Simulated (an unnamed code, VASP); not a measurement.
# AlP in two plane-wave programs, part 2 of 2

One calculation is typed for both programs; each brings its own data sets. How far apart do they land? The cell is taken from a series of runs on this material, whose earlier steps may have relaxed, scaled, displaced or heated it; both programs get it as it stands.

VASP 6.6.1 and the unnamed code.

So far: Starting point; VASP: zone-centre phonons, LDA.

### 3. The unnamed code: zone-centre phonons, LDA

Level of this step: the unnamed code beside VASP: Kohn-Sham DFT, plane waves, LDA (unnamed code).

Unnamed-code runs on norm-conserving files, of PseudoDojo where its log says so.

The same cell, functional (in two slightly different forms) and mesh now go to the unnamed code.

Input file input.yaml:

```yaml
crystal:
  lattice:
    - [-2.7133883791, 0.0, 2.7133883791]
    - [0.0, 2.7133883791, 2.7133883791]
    - [-2.7133883791, 2.7133883791, 0.0]
  atoms:
    - { symbol: Al, position: [0.0, 0.0, 0.0] }
    - { symbol: P, position: [0.25, 0.25, 0.25] }
kpoints:
  mp_grid: { grid: [8, 8, 8] }
hamiltonian:
  xc: lda
  pseudopotentials: { kind: nc, accuracy: standard }
scf:
  occupations: { method: fixed }
output:
  eigenvalues: true
basis:
  ecutwfc: 489.805
phonons:
  method: dfpt
  dielectric: true
  rigid_motions: translations
  qmesh: [4, 4, 4]
  temperatures: { t_max: 1000, t_step: 50 }
  qpath:
    path:
      - [[0.0, 0.0, 0.0], [0.0, 0.5, 0.5], [0.0, 0.625, 0.375]]
      - [[-0.375, 0.375, 0.0], [0.0, 0.0, 0.0], [0.0, 0.5, 0.0], [-0.25, 0.5, 0.25], [0.0, 0.5, 0.5]]
    npoints: 10
```

Launch:

```bash
$ dft run input.yaml --threads 2 --pin off --max-ram 4096MiB --backend cpu --events-out ev --progress --plain --runs-dir out
```

The program printed:

```text
Warning: basis.ecutwfc = 489.805 eV is below the records' recommended 653.07327 eV, and the density's cutoff is lower with it unless basis.ecutrho_ratio is high enough to keep the records' density cutoff: compare with a run at a higher cutoff
Warning: phonons: the dynamical matrix that this run interpolates holds no multipole term above the dipole-dipole one, and a site of this crystal is no centre of inversion, so its interpolated transverse optical and acoustic branches and sound speeds can stay off near Gamma, and the density of states and the thermodynamics with them. What a run solves at a wave vector of phonons.qpoints, Gamma apart, where the deck admits one, is free of this, and under fd what a larger phonons.supercell samples
Engine: dft, aarch64-unknown-linux-gnu
Pseudopotentials: kind: nc
Pseudopotential: Al, nc, valence charge 3, recommended cutoff 598.650497 eV (normal), Al.nc.paw (PseudoDojo's, or run here from an input of PseudoDojo's; its table is named by hamiltonian.pseudopotentials.accuracy)
Pseudopotential: P, nc, valence charge 5, recommended cutoff 653.07327 eV (normal), P.nc.paw (PseudoDojo's, or run here from an input of PseudoDojo's; its table is named by hamiltonian.pseudopotentials.accuracy)
Functional definition: SPW92
  exchange = slater_x
  correlation = pw_c
Crystal: 2 atoms, lattice volume = 39.955 Å³
Basis set: ecut = 489.805 eV, 941 PW (Γ), exchange–correlation on 60×60×60 points (8 copies of the dense FFT grid, shifted against one another)
Bands: 8, of which v1, the nominal top of the filled ones, is band 4 counted from 1 (3 counted from 0)
Symmetry: 24 space group operations
k-points: 95 of 512 (irreducible under 4 space group operations, time reversal used)
Non-local potential: Al, projectors of the file, l = 0: 2, l = 1: 2, l = 2: 2
Non-local potential: P, projectors of the file, l = 0: 2, l = 1: 2, l = 2: 2
Initial density: superposition of atomic densities (chi_scale 0.1, normalization cell, long waves kept (reshape's long-wave potential 0.00 eV rms))
Initial wavefunctions: pseudopotential atomic-orbital guess
Functional: x = slater, c = lda
SCF iter   1: F=—  HF=-255.098293 eV  |F-HF|=—  |Δ(HF+E_count)|=         —  Δρ=4.63e-2  dr2=1.09e0  ethr=3.10e-3  ⟨swp⟩=4.4  Hψ=5462  notcnv=0  defer=174
preconditioner: auto → none  [insulator: Δε(μ)=2.126 eV  Ē_g=10.276 eV  n_scr=8 (ndim 8)  ℏωp=16.6 eV  f_vac=0.000  ε∞_Penn≈3.6]
SCF iter   2: F=—  HF=-254.778297 eV  |F-HF|=—  |Δ(HF+E_count)|=   3.20e-1  Δρ=1.84e-2  dr2=9.33e-2  ethr=3.10e-3  ⟨swp⟩=3.3  Hψ=2178  notcnv=0  defer=172
SCF iter   3: F=—  HF=-254.759517 eV  |F-HF|=—  |Δ(HF+E_count)|=   1.88e-2  Δρ=6.08e-3  dr2=1.05e-2  ethr=1.17e-3  ⟨swp⟩=1.0  Hψ=760  notcnv=0  defer=153
SCF iter   4: F=—  HF=-254.757636 eV  |F-HF|=—  |Δ(HF+E_count)|=   1.88e-3  Δρ=4.80e-4  dr2=7.85e-5  ethr=1.31e-4  ⟨swp⟩=1.6  Hψ=857  notcnv=0  defer=158
SCF iter   5: F=—  HF=-254.757647 eV  |F-HF|=—  |Δ(HF+E_count)|=   1.11e-5  Δρ=6.11e-5  dr2=8.23e-7  ethr=9.81e-7  ⟨swp⟩=2.2  Hψ=1190  notcnv=0  defer=166
SCF iter   6: F=—  HF=-254.757647 eV  |F-HF|=—  |Δ(HF+E_count)|=   4.18e-7  Δρ=1.04e-5  dr2=2.49e-8  ethr=1.03e-8  ⟨swp⟩=2.4  Hψ=1146  notcnv=0  defer=10
SCF iter   7: F=—  HF=-254.757647 eV  |F-HF|=—  |Δ(HF+E_count)|=   1.29e-9  Δρ=1.46e-6  dr2=5.13e-10  ethr=3.11e-10  ⟨swp⟩=2.2  Hψ=1139  notcnv=0  defer=10
SCF iter   8: F=-254.757647 eV  HF=-254.757647 eV  |F-HF|=9.66e-13  |Δ(HF+E_count)|=  9.90e-11  Δρ=1.15e-7  dr2=3.66e-12  ethr=1.25e-12  ⟨swp⟩=9.0  Hψ=5720  notcnv=0
SCF 1 converged in 8 iterations: F = -254.757647 eV  dr2 = 3.66e-12
DFPT response loops at Γ: preconditioner auto → none (the input reference at scf.mixing.eps_inf says where Resta's filter doesn't serve); β = 0.50; Broyden in place of MSR1
── the response to a field inside a basis, on 8×8×8 k-points: an SCF that follows is theirs, and a resumed run solves both again ──
Bands: 5, of which v1, the nominal top of the filled ones, is band 4 counted from 1 (3 counted from 0)
k-points: 60 of 512 (irreducible under 6 space group operations, time reversal used)
Initial density: handed on by an earlier stage of this run
Initial wavefunctions: pseudopotential atomic-orbital guess (no wavefunctions were taken with the density)
Eigensolver: Dense (60 Hₖ)
SCF iter   1: F=—  HF=-254.758327 eV  |F-HF|=—  |Δ(HF+E_count)|=         —  Δρ=6.58e-5  dr2=1.77e-6  ethr=1.00e-1
preconditioner: auto → none  [insulator: Δε(μ)=1.628 eV  Ē_g=7.792 eV  n_scr=8 (ndim 8)  ℏωp=16.6 eV  f_vac=0.000  ε∞_Penn≈5.5]
SCF iter   2: F=-254.758326 eV  HF=-254.758326 eV  |F-HF|=5.22e-8  |Δ(HF+E_count)|=   3.72e-7  Δρ=2.66e-5  dr2=7.71e-8  ethr=2.21e-8
SCF 1 converged in 2 iterations: F = -254.758326 eV  dr2 = 7.71e-8
DFPT response loops at Γ: mixed as the last ones told, above
WARN: field response: ε∞ stands inside a basis, on 8×8×8 points; the force constants stand on the 8×8×8 k-mesh, whose period is 13.32 times the interband length at k = (0.0000, 0.0000, 0.0000), direct gap 3.245 eV, under 14: take them and everything formed from them as unconverged, and compare with a denser kpoints.mp_grid
NSCF: frozen V_eff on 29 k-points
NSCF: frozen V_eff on 576 k-points
DFPT response loops at q = (0, 0, 0.25) (fractional): mixed as the last ones told, above
[...]
DFPT response loops at q = (0.25, -0.5, -0.25) (fractional): mixed as the last ones told, above
SCF converged after 8 iterations
Free energy (F): -254.757647 eV
Harris-Foulkes:  -254.757647 eV  (|F-HF|=9.66e-13)
Internal energy: -254.757647 eV  (E = F + TS)
E sigma→0 (E₀):  -254.757647 eV
Fermi energy:    5.013993 eV
--- Per-component energies (eV) ---
  E_band       = 4.049297
  E_kinetic    = 93.017415
  E_local      = -88.167870  (includes V_loc(G=0)·N_el)
  E_nonlocal   = 41.061173
  E_hartree    = 24.600191
  E_xc         = -86.533747
  E_vxc        = -91.061810  (∫ρ·V_xc dr)
  E_ewald      = -238.734808
  E_smearing   = -0.000000  (= −TS)
  E_closure    = 0.000000  (closes the sum)
  Σ components = -254.757647   (vs F -254.757647, Δ=0.00e0)
--- Band table (eV; the first three rows and the last of 95) ---
  k-point 0: bands = ["-6.6051", "5.0140", "5.0140", "5.0140", "8.2589", "9.5175", "9.5175", "9.5175"]
  k-point 1: bands = ["-6.4284", "3.7591", "4.8615", "4.8615", "8.6661", "9.8056", "9.8056", "10.0561"]
  k-point 2: bands = ["-5.9299", "1.7693", "4.5606", "4.5606", "8.2631", "10.1098", "10.1098", "11.9003"]
  k-point 94: bands = ["-4.1808", "-0.4018", "2.8579", "2.8579", "6.4343", "7.3495", "16.0509", "16.0509"]
--- Phonons (Γ-DFPT): 2 representative perturbations + reference, on 95 of 512 k-points (Σ response iterations 5) ---
  k mesh reduced under 4 symmetry operations, with k and −k counted as one. Each operation leaves every solved perturbation unchanged. A smaller set is not considered because the run solves the response to a homogeneous field
  ASR residual: 4.901e-5 → 0.000e0 eV/Å²; symmetrization residual: 4.792e-8 eV/Å²
  ASR residual per site (eV/Å²): 1.57e-6 4.90e-5
  Γ frequencies (cm⁻¹): 0.00 0.00 0.00 440.99 440.99 440.99
  ε∞ (high-frequency dielectric tensor):
        8.306995     0.000000     0.000000
        0.000000     8.306995     0.000000
        0.000000     0.000000     8.306995
  ε⁰ (static dielectric tensor: ions relaxed, cell fixed):
       10.438172     0.000000     0.000000
        0.000000    10.438172     0.000000
        0.000000     0.000000    10.438172
  ε⁰ − ε∞ (ionic part):
        2.131177     0.000000     0.000000
        0.000000     2.131177     0.000000
        0.000000     0.000000     2.131177
  softest optical mode at Γ: 440.99 cm⁻¹; the repairs (sum rule, projections) moved no ω² at Γ by more than (0.66 cm⁻¹)²
  Born effective charges Z* (e; rows j = field, columns β = displacement):
    site 0:
         2.20291    0.00000    0.00000
         0.00000    2.20291    0.00000
         0.00000   -0.00000    2.20291
    site 1:
        -2.20291   -0.00000   -0.00000
        -0.00000   -2.20291   -0.00000
        -0.00000    0.00000   -2.20291
  Z* charge neutrality: 1.148e-4 e pre-enforcement
  solved inside a basis spanned on kpoints, on 8×8×8 k-points, its susceptibility summed on 12×12×12: ε∞ is read to err by 2.2e-2, Z* by 7.5e-3 e (field_mesh: kpoints solves on kpoints); Z* is corrected for what the basis lacks
  optical modes at Γ without the LO–TO term, one row a degenerate level:
      ω (cm⁻¹)  modes    IR ((D/Å)²/amu)
        440.99      3            23.2921
  optical modes at Γ + LO–TO along q̂ = [1.0000, 0.0000, 0.0000]:
      ω (cm⁻¹)  modes    IR ((D/Å)²/amu)
        440.99      2            15.5281
        494.33      1             7.7640
  optical modes at Γ + LO–TO along q̂ = [0.0000, 1.0000, 0.0000]:
      ω (cm⁻¹)  modes    IR ((D/Å)²/amu)
        440.99      2            15.5281
        494.33      1             7.7640
  optical modes at Γ + LO–TO along q̂ = [0.0000, 0.0000, 1.0000]:
      ω (cm⁻¹)  modes    IR ((D/Å)²/amu)
        440.99      2            15.5281
        494.33      1             7.7640
--- Phonons (arbitrary-q DFPT): 8 irreducible q on the 4×4×4 mesh ---
  q = [0.0000, 0.0000, 0.0000] (star 1, of the zone-centre solve; hermiticity 9.29e-9, symmetrization 1.11e-15): -0.00 -0.00 0.00 440.99 440.99 440.99
  q = [0.0000, 0.0000, 0.2500] (star 8, 2 solved perturbations on 288 of 512 k-point pairs; hermiticity 5.71e-8, symmetrization 4.91e-15): 84.17 84.17 211.55 431.67 431.67 464.80
  q = [0.0000, 0.0000, -0.5000] (star 4, 2 solved perturbations on 150 of 512 k-point pairs; hermiticity 1.26e-7, symmetrization 5.22e-15): 102.60 102.60 336.45 402.78 428.28 428.28
  q = [0.0000, 0.2500, 0.2500] (star 6, 4 solved perturbations in 528 linear systems a pass and spin channel, the states on 164 of 512 k-point pairs; hermiticity 6.40e-8, symmetrization 4.33e-15): 116.83 116.83 216.74 421.73 421.73 471.37
  q = [0.0000, 0.2500, -0.5000] (star 24, 4 solved perturbations in 1600 linear systems a pass and spin channel, the states on 512 of 512 k-point pairs; hermiticity 1.06e-7, symmetrization 7.98e-15): 131.06 178.44 298.28 398.49 417.75 434.94
  q = [0.0000, 0.2500, -0.2500] (star 12, 4 solved perturbations in 904 linear systems a pass and spin channel, the states on 288 of 512 k-point pairs; hermiticity 9.46e-8, symmetrization 7.16e-15): 121.85 177.01 266.35 402.68 421.11 443.36
  q = [0.0000, -0.5000, -0.5000] (star 3, 4 solved perturbations in 308 linear systems a pass and spin channel, the states on 95 of 512 k-point pairs; hermiticity 1.16e-7, symmetrization 1.89e-15): 138.52 138.52 353.44 412.38 414.58 414.58
  q = [0.2500, -0.5000, -0.2500] (star 6, 4 solved perturbations in 502 linear systems a pass and spin channel, the states on 164 of 512 k-point pairs; hermiticity 1.01e-7, symmetrization 3.30e-15): 172.55 193.14 323.10 358.02 417.63 431.30
  sum rule: each row above includes the acoustic sum rule's correction from the zone centre's row sums; it moved no ω² by more than (0.66 cm⁻¹)²
  mesh force constants: q→R imaginary residual 1.88e-18; ASR residual 4.901e-5 → 0.000e0 eV/Å²; symmetrization residual 3.109e-15 eV/Å²
  interpolated dispersion: 63 rows × 6 modes
  density of states and harmonic sums: on the 20×20×20 q-mesh, interpolated from the force constants of a 4×4×4 supercell (with the dipole–dipole term)
  largest difference from the sums on the solved wave vectors: F 8.81e-3 eV, S 1.28e-5 and C_V 4.00e-6 eV/K
  zero-point energy: 0.112972 eV/cell   skipped modes (ω ≤ 0): 3   left out of the sums: 6.25e-5 of the cell's modes: C_V's classical limit lies that fraction below 3 k_B per atom; for a crystal, a wire or a layer, F and S can be off by more, and a phonons.interpolated_qmesh denser along its periods is the remedy for the sampling
```

Run time: 1.9 min. Hardware: 2 threads of Arm Neoverse N1, shared host; peak memory 0.74 GiB.

The column dr2 measures how far the density is from self-consistency, as an energy; F and HF (Harris–Foulkes) agree once it is small.

### 4. Side by side

Known differences besides the potentials themselves: fixed occupations in the unnamed code, narrow Gaussian smearing in VASP; VASP's run holds the zone centre alone; VASP's response is taken on the typed mesh, the unnamed code refines its own for the field response alone; the cutoff is 489.805 eV in the unnamed code and 500 eV in VASP; VASP's log shows a relativistic correction to its local exchange, the unnamed code's none; the unnamed code's log warns that its cutoff lies below the recommended one. Total energies have different zeros and are not compared.

Compared:

```
                                     quantity  unnamed  VASP  difference
                                        ε∞ xx    8.31   8.58     -3.20 %
                                        ε∞ yy    8.31   8.58     -3.20 %
                                        ε∞ zz    8.31   8.58     -3.20 %
Born charge of Al1 (mean of the diagonal) (e)    2.20   2.23       -0.03
 Born charge of P2 (mean of the diagonal) (e)   -2.20  -2.23       +0.03
                   optical mode 1 to 3 (cm⁻¹)   441.0  442.6     -0.37 %
```

Modes are paired by rising frequency, not by their patterns, so a pair may set unlike modes beside each other; they are those without the splitting of longitudinal modes.

### 5. Outcome

```json
{
 "r.m.s. difference of the optical zone-centre modes, each program's sorted by frequency (zone-centre phonons, LDA)": "1.6 cm⁻¹",
 "difference in ε∞ xx (zone-centre phonons, LDA)": "-3.2 %"
}
```

In words: The r.m.s. difference of the optical zone-centre modes, each program's sorted by frequency is 1.6 cm⁻¹ (zone-centre phonons, LDA). Among the rows given in per cent, the largest difference of the zone-centre phonons, LDA pair is in ε∞ xx, -3.2 %. Such differences can come from data sets, numerical settings and the points named under the comparisons, not from the functional's error against experiment.

[Lines on the potential files, build, host, timing and source positions are cut from VASP's logs without a mark.]

[Logs are printed without paths, hosts, clocks, repeated set-up lines and the standing remarks that a program may print on its own settings, such as how far it seeks lower states.]

[Hosts, paths, dates, database ids (printed as entryN), source tags and the programs' standing remarks are cut or masked in the printed files.]

[VASP runs that did not converge can be left out without a line of their own.]
